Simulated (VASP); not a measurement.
# ZnNi (P4/mmm) in VASP: a series of runs

The runs below take ZnNi through single point, with r2SCAN.

Everything below comes from runs of VASP 6.6.1. Logs are shortened: lines on timing, memory, paths and dates and some standing lists are left out, and cuts for length are marked.

### 1 The cell of the first run

It takes space group P4/mmm (No. 123, tetragonal). Conventional cell: a = 2.704 Å, b = 2.704 Å, c = 3.157 Å, α = 90.00°, β = 90.00°, γ = 90.00°. Zn (site symmetry 4/mmm) has 8 Ni at 2.48 Å and 6 Zn at 2.70 to 3.16 Å within 3.3 Å. Ni (site symmetry 4/mmm) has 8 Zn at 2.48 Å and 6 Ni at 2.70 to 3.16 Å within 3.3 Å.

### 2 Single point, r2SCAN (uniaxial strain along c: -1.0 %, then relaxed in part)

The input, POSCAR:

```
ZnNi
1.0
    2.7044977756      0.0000000000      0.0000000000
    0.0000000000      2.7044977756      0.0000000000
    0.0000000000      0.0000000000      3.1568645985
Zn Ni
1 1
Direct
    0.5000000000      0.5000000000      0.5000000000
    0.0000000000      0.0000000000      0.0000000000
```

The input, INCAR.step1:

```
SYSTEM = ZnNi
  ALGO = Normal
  EDIFF = 1E-4
  ENCUT = 520
  GGA = PE
  ISMEAR = 0
  LASPH = .True.
  LCHARG = .False.
  LREAL = .False.
  LWAVE = .True.
  NBANDS = 18
  NELM = 100
  PREC = Accurate
  SIGMA = 0.1
```

The input, INCAR.step2:

```
SYSTEM = ZnNi
  ALGO = Normal
  EDIFF = 1E-6
  ENCUT = 520
  ISIF = 2
  ISMEAR = 0
  ISTART = 1
  LASPH = .True.
  LCHARG = .False.
  LMIXTAU = .True.
  LREAL = .False.
  LWAVE = .False.
  METAGGA = R2SCAN
  NBANDS = 18
  NELM = 100
  PREC = Accurate
  SIGMA = 0.1
```

The input, KPOINTS:

```
k-points
0
Gamma
  20 20 16
  0 0 0
```

Potentials or basis: VASP PAW PBE potentials, release 64 (Zn, Ni).

Run with:

```
> cat potpaw_PBE.64/Zn/POTCAR potpaw_PBE.64/Ni/POTCAR > POTCAR
> cp INCAR.step1 INCAR
> mpirun -np 1 vasp_std > vasp.out
> cp INCAR.step2 INCAR
> mpirun -np 1 vasp_std > vasp.out
```

OUTCAR:

```text
SYSTEM = ZnNi
   EDIFF = 1E-6
   ENCUT = 520
   ISIF = 2
   ISMEAR = 0
   ISTART = 1
   LASPH = .True.
   LREAL = .False.
   METAGGA = R2SCAN
   NELM = 100
   PREC = Accurate

 ion  position               nearest neighbor table
   1  0.500  0.500  0.500-   2 2.48   2 2.48   2 2.48   2 2.48   2 2.48   2 2.48   2 2.48   2 2.48

   2  0.000  0.000  0.000-   1 2.48   1 2.48   1 2.48   1 2.48   1 2.48   1 2.48   1 2.48   1 2.48

  LATTYP: Found a simple tetragonal cell.
 ALAT       =     2.7044977756
 C/A-ratio  =     1.1672646312

  Lattice vectors:

 A1 = (   2.7044977756,   0.0000000000,   0.0000000000)
 A2 = (   0.0000000000,   2.7044977756,   0.0000000000)
 A3 = (   0.0000000000,   0.0000000000,   3.1568645985)

Analysis of symmetry for initial positions (statically):
=====================================================================
 Subroutine PRICEL returns:
 Original cell was already a primitive cell.

 Routine SETGRP: Setting up the symmetry group for a
 simple tetragonal supercell.

 Subroutine GETGRP returns: Found 16 space group operations
 (whereof 16 operations were pure point group operations)
 out of a pool of 16 trial point group operations.

The static configuration has the point symmetry D_4h.

Analysis of symmetry for dynamics (positions and initial velocities):
=====================================================================
 Subroutine PRICEL returns:
 Original cell was already a primitive cell.

 Routine SETGRP: Setting up the symmetry group for a
 simple tetragonal supercell.

 Subroutine GETGRP returns: Found 16 space group operations
 (whereof 16 operations were pure point group operations)
 out of a pool of 16 trial point group operations.

The dynamic configuration has the point symmetry D_4h.

 Subroutine INISYM returns: Found 16 space group operations
 (whereof 16 operations are pure point group operations),
 and found     1 'primitive' translations

----------------------------------------------------------------------------------------

                                     Primitive cell

  volume of cell :      23.0903

  direct lattice vectors                    reciprocal lattice vectors
     2.704497776  0.000000000  0.000000000     0.369754418  0.000000000  0.000000000
     0.000000000  2.704497776  0.000000000     0.000000000  0.369754418  0.000000000
     0.000000000  0.000000000  3.156864598     0.000000000  0.000000000  0.316770000

  length of vectors
     2.704497776  2.704497776  3.156864598     0.369754418  0.369754418  0.316770000

  position of ions in fractional coordinates (direct lattice)
     0.500000000  0.500000000  0.500000000
     0.000000000  0.000000000  0.000000000

  ion indices of the primitive-cell ions
   primitive index   ion index
                 1           1
                 2           2

----------------------------------------------------------------------------------------

 KPOINTS: k-points

Automatic generation of k-mesh.
 Grid dimensions read from file:
 generate k-points for:   20   20   16

 Generating k-lattice:

  Cartesian coordinates                     Fractional coordinates (reciprocal lattice)
     0.018487721  0.000000000  0.000000000     0.050000000  0.000000000  0.000000000
     0.000000000  0.018487721  0.000000000     0.000000000  0.050000000  0.000000000
     0.000000000  0.000000000  0.019798125     0.000000000  0.000000000  0.062500000

  Length of vectors
     0.018487721  0.018487721  0.019798125

  Shift w.r.t. Gamma in fractional coordinates (k-lattice)
     0.000000000  0.000000000  0.000000000

 Subroutine IBZKPT returns following result:
 ===========================================

 Found    594 irreducible k-points:

 Following reciprocal coordinates:
            Coordinates               Weight
  0.000000  0.000000  0.000000      1.000000
  0.050000  0.000000  0.000000      4.000000
  0.100000  0.000000  0.000000      4.000000
  0.150000  0.000000  0.000000      4.000000
  0.200000  0.000000  0.000000      4.000000
  0.250000  0.000000  0.000000      4.000000
[... 16 lines left out ...]
  0.150000  0.100000  0.000000      8.000000
  0.200000  0.100000  0.000000      8.000000
 [... further k-points ...]
   k-points           NKPTS =    594   k-points in BZ     NKDIM =    594   number of bands    NBANDS=     18
   number of dos      NEDOS =    301   number of ions     NIONS =      2
   total plane-waves  NPLWV =   9600
   dimension x,y,z NGX =    20 NGY =   20 NGZ =   24
   dimension x,y,z NGXF=    40 NGYF=   40 NGZF=   48
   ions per type =               1   1
   NGX,Y,Z   is equivalent  to a cutoff of  12.29, 12.29, 12.64 a.u.
   NGXF,Y,Z  is equivalent  to a cutoff of  24.59, 24.59, 25.28 a.u.
 SYSTEM =  ZnNi
   PREC   = accura    normal or accurate (medium, high low for compatibility)
   ISTART =      1    job   : 0-new  1-cont  2-samecut
   ICHARG =      0    charge: 1-file 2-atom 10-const
   ISPIN  =      1    spin polarized calculation?
   LNONCOLLINEAR =      F non collinear calculations
   LSORBIT =      F    spin-orbit coupling
   LASPH  =      T    aspherical Exc in radial PAW
   ENCUT  =  520.0 eV  38.22 Ry    6.18 a.u.   5.03  5.03  5.87*2*pi/ulx,y,z
   NELM   =    100;   NELMIN=  2; NELMDL=  0     # of ELM steps
   EDIFF  = 0.1E-05   stopping-criterion for ELM
   LREAL  =      F    real-space projection
   EDIFFG = 0.1E-04   stopping-criterion for IOM
   NSW    =      0    number of steps for IOM
   IBRION =     -1    ionic relax: 0-MD 1-quasi-New 2-CG
   NFREE  =      0    steps in history (QN), initial steepest desc. (CG)
   ISIF   =      2    stress and relaxation
   ISYM   =      2    0-nonsym 1-usesym 2-fastsym
   POTIM  = 0.5000    time-step for ionic-motion
   TEBEG  =    0.0;   TEEND  =   0.0 temperature during run
   PSTRESS=    0.0 pullay stress
   NELECT =      22.0000    total number of electrons
   NUPDOWN=      -1.0000    fix difference up-down
   EMIN   =  10.00;   EMAX   =-10.00  energy-range for DOS
   EFERMI =   0.00;   METHOD = LEGACY
   ISMEAR =     0;   SIGMA  =   0.10  broadening in eV -4-tet -1-fermi 0-gaus
   EFERMI_NEDOS =   21; number of points for ismear=-14 and -15
   IALGO  =     38    algorithm
   IMIX   =      4    mixing-type and parameters
     AMIX     =   0.40;   BMIX     =  1.00
     AMIX_MAG =   1.60;   BMIX_MAG =  1.00
  volume/ion in A,a.u.               =      11.55        77.91
  Fermi-wavevector in a.u.,A,eV,Ry     =   1.610915  3.044188 35.307764  2.595047
  Thomas-Fermi vector in A             =   2.706389
   LORBIT       =      0    0 simple, 1 ext, 2 COOP (PROOUT), +10 PAW based schemes
   METAGGA = R2SCAN    functional components
   LHFCALC =     F    Hartree Fock is set to
   AEXX    =    0.0000 exact exchange contribution
   IVDW    =     0    specifies the selected vdW correction
   LEPSILON=     F    determine dielectric tensor
   LRPA    =     F    only Hartree local field effects (RPA)
 non-spin polarized calculation
 Gauss-broadening in eV      SIGMA  =   0.10
  energy-cutoff  :      520.00
  volume of cell :       23.09
 maximum number of plane-waves:       640
   NGX = 11   NGY = 11   NGZ = 11

 number of electron      22.0000011 magnetization

 Free energy of the ion-electron system (eV)
  ---------------------------------------------------
  ext. energy  EPLUGINS =         0.00000000
  ---------------------------------------------------
  free energy    TOTEN  =       -21.36300893 eV

  energy without entropy =      -21.36038321  energy(sigma->0) =      -21.36169607

 E-fermi :   6.3476     XC(G=0): -14.1600

 val. band max:        6.3463827631   @ k =   0.3500   0.2000   0.5000
 cond. band min:       6.3491909715   @ k =   0.2000   0.1000   0.3750
 fundamental gap:      0.0028082083
 Fermi energy:         6.3476141265

 k-point     1 :       0.0000    0.0000    0.0000
  band No.  band energies     occupation
      1      -4.4444      2.00000
      2      -1.7597      2.00000
      3      -1.6822      2.00000
      4      -0.8175      2.00000
      5      -0.8175      2.00000
      6      -0.6443      2.00000
[... 10 lines left out ...]
     17      24.1771      0.00000
     18      30.4896      0.00000

 k-point     2 :       0.0500    0.0000    0.0000
  band No.  band energies     occupation
      1      -4.3876      2.00000
      2      -1.7478      2.00000
      3      -1.6708      2.00000
      4      -0.8273      2.00000
      5      -0.8145      2.00000
      6      -0.6519      2.00000
[... 10 lines left out ...]
     17      24.5361      0.00000
     18      30.2609      0.00000

 k-point     3 :       0.1000    0.0000    0.0000
  band No.  band energies     occupation
      1      -4.2181      2.00000
      2      -1.7147      2.00000
      3      -1.6351      2.00000
      4      -0.8558      2.00000
      5      -0.8057      2.00000
      6      -0.6738      2.00000
[... 10 lines left out ...]
     17      25.6858      0.00000
     18      29.4154      0.00000

 k-point     4 :       0.1500    0.0000    0.0000
  band No.  band energies     occupation
      1      -3.9398      2.00000
      2      -1.6672      2.00000
      3      -1.5723      2.00000
      4      -0.8998      2.00000
      5      -0.7921      2.00000
      6      -0.7077      2.00000
[... 375 lines left out ...]
      4      -0.8642      2.00000
      5      -0.8293      2.00000
      6      -0.7037      2.00000
[... 10 lines left out ...]
     17      26.4738      0.00000
     18      29.3463      0.00000

 k-point    23 :       0.1500    0.1000    0.0000
  band No.  band energies     occupation
      1      -3.7195      2.00000
      2      -1.6093      2.00000
      3      -1.5451      2.00000
      4      -0.9023      2.00000
      5      -0.8278      2.00000
      6      -0.7371      2.00000
[... 10 lines left out ...]
     17      27.8746      0.00000
     18      28.2980      0.00000

 k-point    24 :       0.2000    0.1000    0.0000
  band No.  band energies     occupation
      1      -3.3465      2.00000
      2      -1.5528      2.00000
      3      -1.4605      2.00000
      4      -0.9580      2.00000
      5      -0.8177      2.00000
      6      -0.7757      2.00000
[... 10 lines left out ...]
     17      26.7799      0.00000
     18      27.1608      0.00000

 [... further k-points ...]

------------------------ aborting loop because EDIFF is reached ----------------------------------------

  FORCE on cell =-STRESS in cart. coord.  units (eV):
  Direction    XX          YY          ZZ          XY          YZ          ZX
  --------------------------------------------------------------------------------------
  -------------------------------------------------------------------------------------
  Total        0.1322814      0.1322814      0.1908065      0.0000000      0.0000000      0.0000000
  in kB        9.1786769      9.1786769     13.2395874      0.0000000      0.0000000      0.0000000
  external PRESSURE =      10.5323138 kB  Pullay stress =       0.0000000 kB

 VOLUME and BASIS-vectors are now :
 -----------------------------------------------------------------------------
  energy-cutoff  :      520.00
  volume of cell :       23.09
      direct lattice vectors                 reciprocal lattice vectors
     2.704497776  0.000000000  0.000000000     0.369754418  0.000000000  0.000000000
     0.000000000  2.704497776  0.000000000     0.000000000  0.369754418  0.000000000
     0.000000000  0.000000000  3.156864598     0.000000000  0.000000000  0.316770000

 POSITION                                       TOTAL-FORCE (eV/Angst)
 -----------------------------------------------------------------------------------
      1.35225      1.35225      1.57843         0.000000      0.000000      0.000000
      0.00000      0.00000      0.00000         0.000000      0.000000      0.000000
 -----------------------------------------------------------------------------------
    total drift:                               -0.000000      0.000000      0.000000

  FREE ENERGIE OF THE ION-ELECTRON SYSTEM (eV)
  ---------------------------------------------------
  free  energy   TOTEN  =       -21.3630089299 eV

  energy  without entropy=      -21.3603832113  energy(sigma->0) =      -21.36169607
```

Run time: 3.9 min. Hardware: 1 thread of Intel Xeon 6975P-C (Granite Rapids), shared host; peak memory 0.35 GiB.

What came out:

| Quantity | Value |
| --- | --- |
| Free energy | -21.3630 eV |
| Pressure | 1.1 GPa |
| Band gap on the k mesh | zero (bands 11 and 12 overlap by 6.57 eV) |

Caveat: the cell differs from its parent crystal (uniaxial strain along c: -1.0 %, then relaxed in part); the PAW data sets were made with another functional, which shifts forces and pressure a little.

### 3 Single point, r2SCAN

The input, POSCAR:

```
ZnNi
1.0
    2.6927109386      0.0000000000      0.0000000000
    0.0000000000      2.6927109386      0.0000000000
    0.0000000000      0.0000000000      3.1887521197
Zn Ni
1 1
Direct
    0.5000000000      0.5000000000      0.5000000000
    0.0000000000      0.0000000000      0.0000000000
```

The input, INCAR.step1:

```
SYSTEM = ZnNi
PREC = Accurate
ENCUT = 520
ISMEAR = 0
SIGMA = 0.1
LREAL = .False.
LASPH = .True.
NELM = 60
NBANDS = 18
GGA = PE
ALGO = Normal
EDIFF = 1E-4
LWAVE = .True.
LCHARG = .False.
```

The input, INCAR.step2:

```
SYSTEM = ZnNi
PREC = Accurate
ENCUT = 520
EDIFF = 1E-6
ISMEAR = 0
SIGMA = 0.1
LREAL = .False.
LASPH = .True.
NELM = 60
ALGO = Normal
ISIF = 2
LWAVE = .False.
LCHARG = .True.
METAGGA = R2SCAN
LMIXTAU = .True.
LELF = .True.
LVHAR = .True.
NBANDS = 18
ISTART = 1
```

The input, KPOINTS:

```
Automatic mesh
0
Gamma
  20 20 16
  0 0 0
```

Potentials or basis: VASP PAW PBE potentials, release 64 (Zn, Ni).

Run with:

```
> cat potpaw_PBE.64/Zn/POTCAR potpaw_PBE.64/Ni/POTCAR > POTCAR
> cp INCAR.step1 INCAR
> mpirun -np 1 vasp_std > vasp.out
> cp INCAR.step2 INCAR
> mpirun -np 1 vasp_std > vasp.out
```

OUTCAR:

```text
SYSTEM = ZnNi
   PREC = Accurate
   ENCUT = 520
   EDIFF = 1E-6
   ISMEAR = 0
   LREAL = .False.
   LASPH = .True.
   NELM = 60
   ISIF = 2
   METAGGA = R2SCAN
   ISTART = 1

 ion  position               nearest neighbor table
   1  0.500  0.500  0.500-   2 2.48   2 2.48   2 2.48   2 2.48   2 2.48   2 2.48   2 2.48   2 2.48

   2  0.000  0.000  0.000-   1 2.48   1 2.48   1 2.48   1 2.48   1 2.48   1 2.48   1 2.48   1 2.48

  LATTYP: Found a simple tetragonal cell.
 ALAT       =     2.6927109386
 C/A-ratio  =     1.1842162759

  Lattice vectors:

 A1 = (   2.6927109386,   0.0000000000,   0.0000000000)
 A2 = (   0.0000000000,   2.6927109386,   0.0000000000)
 A3 = (   0.0000000000,   0.0000000000,   3.1887521197)

Analysis of symmetry for initial positions (statically):
=====================================================================
 Subroutine PRICEL returns:
 Original cell was already a primitive cell.

 Routine SETGRP: Setting up the symmetry group for a
 simple tetragonal supercell.

 Subroutine GETGRP returns: Found 16 space group operations
 (whereof 16 operations were pure point group operations)
 out of a pool of 16 trial point group operations.

The static configuration has the point symmetry D_4h.
[... 160 lines left out ...]

 E-fermi :   6.3159     XC(G=0): -14.1512

 val. band max:        6.3021793766   @ k =   0.2500   0.0500   0.3750
 cond. band min:       6.3227884080   @ k =   0.5000   0.1000   0.3750
 fundamental gap:      0.0206090315
 Fermi energy:         6.3159432906

 k-point     1 :       0.0000    0.0000    0.0000
  band No.  band energies     occupation
      1      -4.4516      2.00000
      2      -1.7849      2.00000
      3      -1.6999      2.00000
      4      -0.8351      2.00000
      5      -0.8351      2.00000
      6      -0.6520      2.00000
[... 481 lines left out ...]
      5      -0.8378      2.00000
      6      -0.7869      2.00000
[... 10 lines left out ...]
     17      26.5805      0.00000
     18      27.0713      0.00000

 [... further k-points ...]

------------------------ aborting loop because EDIFF is reached ----------------------------------------

  FORCE on cell =-STRESS in cart. coord.  units (eV):
  Direction    XX          YY          ZZ          XY          YZ          ZX
  --------------------------------------------------------------------------------------
  -------------------------------------------------------------------------------------
  Total        0.1284652      0.1284652      0.1255124      0.0000000      0.0000000      0.0000000
  in kB        8.9021670      8.9021670      8.6975513      0.0000000      0.0000000      0.0000000
  external PRESSURE =       8.8339618 kB  Pullay stress =       0.0000000 kB

 VOLUME and BASIS-vectors are now :
 -----------------------------------------------------------------------------
  energy-cutoff  :      520.00
  volume of cell :       23.12
      direct lattice vectors                 reciprocal lattice vectors
     2.692710939  0.000000000  0.000000000     0.371372948  0.000000000  0.000000000
     0.000000000  2.692710939  0.000000000     0.000000000  0.371372948  0.000000000
     0.000000000  0.000000000  3.188752120     0.000000000  0.000000000  0.313602300

 POSITION                                       TOTAL-FORCE (eV/Angst)
 -----------------------------------------------------------------------------------
      1.34636      1.34636      1.59438         0.000000      0.000000      0.000000
      0.00000      0.00000      0.00000         0.000000      0.000000      0.000000
 -----------------------------------------------------------------------------------
    total drift:                               -0.000000      0.000000      0.000000

  FREE ENERGIE OF THE ION-ELECTRON SYSTEM (eV)
  ---------------------------------------------------
  free  energy   TOTEN  =       -21.3634898511 eV

  energy  without entropy=      -21.3609740165  energy(sigma->0) =      -21.36223193
```

OUTCAR.step1:

```text
SYSTEM = ZnNi
   PREC = Accurate
   ENCUT = 520
   ISMEAR = 0
   LREAL = .False.
   LASPH = .True.
[... 727 lines left out ...]
      1.34636      1.34636      1.59438         0.000000      0.000000      0.000000
      0.00000      0.00000      0.00000         0.000000      0.000000      0.000000
 -----------------------------------------------------------------------------------
    total drift:                               -0.000000      0.000000      0.000000

  FREE ENERGIE OF THE ION-ELECTRON SYSTEM (eV)
  ---------------------------------------------------
  free  energy   TOTEN  =        -7.0632185712 eV

  energy  without entropy=       -7.0605302948  energy(sigma->0) =       -7.06187443
```

OSZICAR.step1:

```text
N       E                     dE             d eps       ncg     rms          rms(c)
DAV:   1     0.100330633489E+03    0.10033E+03   -0.10708E+04 22912   0.189E+03
DAV:   2    -0.361218802233E+01   -0.10394E+03   -0.99499E+02 21542   0.284E+02
DAV:   3    -0.790666428219E+01   -0.42945E+01   -0.42471E+01 23292   0.674E+01
DAV:   4    -0.794985563655E+01   -0.43191E-01   -0.43174E-01 24126   0.611E+00
DAV:   5    -0.795085587772E+01   -0.10002E-02   -0.10002E-02 23048   0.884E-01    0.103E+01
DAV:   6    -0.828567520527E+01   -0.33482E+00   -0.10475E+01 22800   0.547E+01    0.998E+00
DAV:   7    -0.710569386094E+01    0.11800E+01   -0.51602E+00 22944   0.565E+01    0.384E+00
DAV:   8    -0.707124746160E+01    0.34446E-01   -0.15355E-01 28446   0.663E+00    0.149E+00
DAV:   9    -0.706338384964E+01    0.78636E-02   -0.94999E-03 27238   0.129E+00    0.207E-01
DAV:  10    -0.706322279495E+01    0.16105E-03   -0.44978E-04 23404   0.231E-01    0.595E-02
DAV:  11    -0.706321857122E+01    0.42237E-05   -0.24354E-05 11572   0.668E-02
   1 F= -.70632186E+01 E0= -.70618744E+01  d E =-.268828E-02
```

Run time: 3.9 min. Hardware: 1 thread of Intel Xeon 6975P-C (Granite Rapids), shared host; peak memory 0.34 GiB.

Results:

```yaml
Free_energy: -21.3635 eV
Pressure: 0.9 GPa
Band_gap_on_the_k_mesh: zero (bands 11 and 12 overlap by 6.59 eV)
```

Caveat: the PAW data sets were made with another functional, which shifts forces and pressure a little.

(Part 1 of 2 ends here.)

The gap in the log of VASP goes by the Fermi energy; the results here count the filled bands.